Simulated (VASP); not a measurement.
# Driving VASP from ASE on BP, part 3 of 3

Do ASE scripts that read BP from different structure formats give one answer, and do several routes find one equilibrium volume? All runs use LDA. Left out of this account: 1 further run (self-consistent run: a reference on another mesh). The start is a cell from a database of measured crystal structures.

VASP 6.6.1; LDA; plane waves and PAW (B, P).

So far. Step 4 (Full relaxation (LDA, through ASE)): It ends with forces that vanish by symmetry and a pressure of -0.02 GPa. Step 5 (Equation of state by an ASE loop (LDA)): The fitted volume lies +0.01 % from the relaxed one.

## 6. BFGS in ASE (LDA)

Here ASE drives the relaxation and calls VASP for forces and stress at each step.

Contents of run.py:

```python
import numpy as np
from ase.calculators.vasp import Vasp
from ase import Atoms
from ase.optimize import BFGS
from ase.filters import FrechetCellFilter

atoms = Atoms(['B', 'P'],
              cell=[[0.0, 2.269, 2.269], [2.269, 0.0, 2.269], [2.269, 2.269, 0.0]],
              scaled_positions=[[0.0, 0.0, 0.0], [0.25, 0.25, 0.25]],
              pbc=True)

calc = Vasp(
    xc='lda',
    pp='LDA',
    prec='Accurate',
    encut=420,
    ediff=1e-06,
    nelm=100,
    ismear=-1,
    sigma=0.05,
    lreal=False,
    algo='Normal',
    nbands=10,
    lorbit=11,
    lwave=False,
    lcharg=False,
    kpar=2,
    isif=2,
    pp_version='64',
    setups={'B': '', 'P': ''},
    kpts=(9, 9, 9),
    gamma=True,
    txt='vasp.out',
)
atoms.calc = calc

BFGS(FrechetCellFilter(atoms)).run(fmax=0.02, steps=30)
print("cell (A, degrees):", np.round(atoms.cell.cellpar(), 4))
print("volume (A^3):", round(atoms.get_volume(), 4))
print("energy (eV):", round(atoms.get_potential_energy(), 6))
print("Fermi level (eV):", round(calc.get_fermi_level(), 4))
print("forces (eV/A):")
print(np.round(atoms.get_forces(), 4))
print("stress (GPa, Voigt, tension positive):", np.round(atoms.get_stress() * 160.21766, 3))
```

Potentials, in the order of the species: B and P (LDA family, release 64).

The run is started by

```
$ export ASE_VASP_COMMAND="mpirun -np 2 vasp_std"
$ python run.py
```

Output:

```text
Step     Time          Energy          fmax
BFGS:    0 --:--:--      -14.386109        0.384814
BFGS:    1 --:--:--      -14.391621        0.287631
BFGS:    2 --:--:--      -14.398374        0.008364
cell (A, degrees): [ 3.1741  3.1741  3.1741 60.     60.     60.    ]
volume (A^3): 22.6127
energy (eV): -14.398374
Fermi level (eV): 8.3622
forces (eV/A):
[[ 0.  0.  0.]
 [-0. -0. -0.]]
stress (GPa, Voigt, tension positive): [-0.119 -0.119 -0.119  0.    -0.     0.   ]
```

Wall time 8.8 s (2 MPI ranks of AMD EPYC 9R45, shared host); peak memory 0.2 GiB.

The INCAR that ASE wrote:

```
ENCUT = 420.000000
SIGMA = 0.050000
EDIFF = 1.00e-06
ALGO = Normal
PREC = Accurate
ISIF = 2
ISMEAR = -1
KPAR = 2
LORBIT = 11
NBANDS = 10
NELM = 100
LCHARG = .FALSE.
LWAVE = .FALSE.
LREAL = .FALSE.
```

ASE turned this into the KPOINTS:

```
KPOINTS created by Atomic Simulation Environment
0
Gamma
9 9 9
0 0 0
```

vasp.out (the last of its runs):

```text
[... set-up lines as in an earlier step ...]
 entering main loop
       N       E                     dE             d eps       ncg     rms          rms(c)
DAV:   1     0.681158236805E+01    0.68116E+01   -0.35967E+03   708   0.608E+02
DAV:   2    -0.147598327587E+02   -0.21571E+02   -0.20658E+02  1008   0.104E+02
DAV:   3    -0.152993067633E+02   -0.53947E+00   -0.53806E+00   874   0.154E+01
DAV:   4    -0.153012885298E+02   -0.19818E-02   -0.19816E-02   872   0.105E+00
DAV:   5    -0.153012962857E+02   -0.77559E-05   -0.77556E-05   820   0.578E-02    0.770E+00
DAV:   6    -0.145346101632E+02    0.76669E+00   -0.17819E+00   764   0.623E+00    0.407E+00
DAV:   7    -0.144114244127E+02    0.12319E+00   -0.29482E-01   904   0.290E+00    0.130E+00
DAV:   8    -0.143983455012E+02    0.13079E-01   -0.35248E-02   834   0.104E+00    0.244E-01
DAV:   9    -0.143983760952E+02   -0.30594E-04   -0.73987E-04   794   0.204E-01    0.162E-01
DAV:  10    -0.143983725458E+02    0.35494E-05   -0.13638E-04   808   0.698E-02    0.336E-02
DAV:  11    -0.143983745755E+02   -0.20297E-05   -0.66252E-06   878   0.138E-02    0.382E-02
DAV:  12    -0.143983742328E+02    0.34273E-06   -0.18917E-06   426   0.637E-03
   1 F= -.14398374E+02 E0= -.14398374E+02  d E =-.139324E-06
```

OUTCAR, selected parts (step 6):

```text
   ENCUT  =  420.0 eV  30.87 Ry    5.56 a.u.   5.30  5.30  5.30*2*pi/ulx,y,z

   NELECT =       8.0000    total number of electrons

 E-fermi :   8.3622

 k-point     1 :       0.0000    0.0000    0.0000
  band No.  band energies     occupation
      1      -7.8805      2.00000
      2       7.8004      1.99997
      3       7.8004      1.99997
      4       7.8004      1.99997
      5      11.2310      0.00000
      6      11.2310      0.00000
      7      11.2310      0.00000
      8      15.6720      0.00000
      9      19.2897      0.00000
    ...

  Total        0.0167275      0.0167275      0.0167275      0.0000000      0.0000000      0.0000000
  in kB        1.1851883      1.1851883      1.1851883      0.0000000      0.0000000      0.0000000
  external PRESSURE =       1.1851883 kB  Pullay stress =       0.0000000 kB

 POSITION                                       TOTAL-FORCE (eV/Angst)
 -----------------------------------------------------------------------------------
      0.00000      0.00000      0.00000         0.000000      0.000000      0.000000
      1.12222      1.12222      1.12222        -0.000000     -0.000000     -0.000000
 -----------------------------------------------------------------------------------
    total drift:                                0.000000      0.000000      0.000000

  FREE ENERGIE OF THE ION-ELECTRON SYSTEM (eV)
  ---------------------------------------------------
  free  energy   TOTEN  =       -14.3983742328 eV

  energy  without entropy=      -14.3983740934  energy(sigma->0) =      -14.39837416

[... 4 parts as in an earlier step ...]

[... 12 further parts left out ...]
```

This step gave:

```yaml
optimizer_steps: 2
volume_after_bfgs: 11.31 Å³/atom
```

## 7. Side by side

| run | atoms | mesh | energy (eV/atom) | pressure (GPa) |
| --- | --- | --- | --- | --- |
| ASE, structure read from a POSCAR | 2 | 9×9×9 | -7.19305 | -5.278 |
| ASE, structure read from a CIF with its space group | 8 | 5×5×5 | -7.19316 | -5.278 |

## 8. A single point (LDA, through ASE), changed input

This run is made with a changed input; what comes of it follows.

Edit run.py of step 6 so:

```diff
@@ -3,4 +3,3 @@
 from ase import Atoms
-from ase.optimize import BFGS
-from ase.filters import FrechetCellFilter
+from ase.dft.bandgap import bandgap
 
@@ -17,4 +16,4 @@
     ediff=1e-06,
-    nelm=100,
-    ismear=-1,
+    nelm=58,
+    ismear=-5,
     sigma=0.05,
@@ -30,3 +29,3 @@
     setups={'B': '', 'P': ''},
-    kpts=(9, 9, 9),
+    kpts=(1, 1, 1),
     gamma=True,
@@ -36,5 +35,2 @@
 
-BFGS(FrechetCellFilter(atoms)).run(fmax=0.02, steps=30)
-print("cell (A, degrees):", np.round(atoms.cell.cellpar(), 4))
-print("volume (A^3):", round(atoms.get_volume(), 4))
 print("energy (eV):", round(atoms.get_potential_energy(), 6))
@@ -44 +40,3 @@
 print("stress (GPa, Voigt, tension positive):", np.round(atoms.get_stress() * 160.21766, 3))
+gap, p1, p2 = bandgap(calc, direct=False)
+print("gap on the mesh (eV):", round(gap, 4))
```

Output:

```text
1
```

It took 3.6 s on 2 MPI ranks.

ASE turned this into the INCAR:

```
ENCUT = 420.000000
SIGMA = 0.050000
EDIFF = 1.00e-06
ALGO = Normal
PREC = Accurate
ISIF = 2
ISMEAR = -5
KPAR = 2
LORBIT = 11
NBANDS = 10
NELM = 58
LCHARG = .FALSE.
LWAVE = .FALSE.
LREAL = .FALSE.
```

The KPOINTS that ASE wrote:

```
KPOINTS created by Atomic Simulation Environment
0
Gamma
1 1 1
0 0 0
```

vasp.out:

```text
[banner, memory and clock lines left out]
running    2 mpi-ranks, on    1 nodes
[...]
LDA part: xc-table for (Slater(with rela. corr.)+CA(PZ))
 , standard interpolation
|                                                                             |
|     EEEEEEE  RRRRRR   RRRRRR   OOOOOOO  RRRRRR      ###     ###     ###     |
|     E        R     R  R     R  O     O  R     R     ###     ###     ###     |
|     E        R     R  R     R  O     O  R     R     ###     ###     ###     |
|     EEEEE    RRRRRR   RRRRRR   O     O  RRRRRR       #       #       #      |
|     E        R   R    R   R    O     O  R   R                               |
|     E        R    R   R    R   O     O  R    R      ###     ###     ###     |
|     EEEEEEE  R     R  R     R  OOOOOOO  R     R     ###     ###     ###     |
|                                                                             |
|     IBZKPT: tetrahedron method fails for NKPT<4. NKPT = 1                   |
|                                                                             |
|       ---->  I REFUSE TO CONTINUE WITH THIS SICK JOB ... BYE!!! <----       |
|                                                                             |
```

The input was rejected at the start.

VASP's message: “IBZKPT: tetrahedron method fails for NKPT<4. NKPT = 1”. No number of this run is used.

The fault in the input: tetrahedra on too few k points (ISMEAR = -5 and k-mesh = [1, 1, 1]). Use more k-points.

## 9. What came out

| Quantity | Value |
| --- | --- |
| energy, ASE, structure read from a POSCAR | -7.19305 eV/atom |
| energy, ASE, structure read from a CIF with its space group | -7.19316 eV/atom |
| volume from VASP's own relaxation | 11.32 Å³/atom |
| volume from the fit of the ASE volume loop | 11.32 Å³/atom |
| volume from BFGS in ASE | 11.31 Å³/atom |

With the structure read from a CIF with its space group, ASE's run differs from the first script by -0.1 meV an atom, on the larger cell and its own mesh. The routes to the equilibrium volume agree within 0.09 %. VASP's relaxation keeps the plane waves of its start, while ASE starts VASP afresh at each cell, and a loop at fixed shape can't relax anything but the volume.

[Lines on the potential files, build, host, timing and source positions are cut from VASP's logs without a mark.]

[Logs are printed without paths, hosts, clocks, repeated set-up lines and the standing remarks that a program may print on its own settings, such as how far it seeks lower states.]

[Hosts, paths, dates, database ids (printed as entryN), source tags and the programs' standing remarks are cut or masked in the printed files.]

[A measured line is paired with the nearest computed mode of its activity, which favours agreement.]

[In band tables of VASP the shares of atoms and orbitals are scaled to a sum of 1 inside the atoms' spheres.]
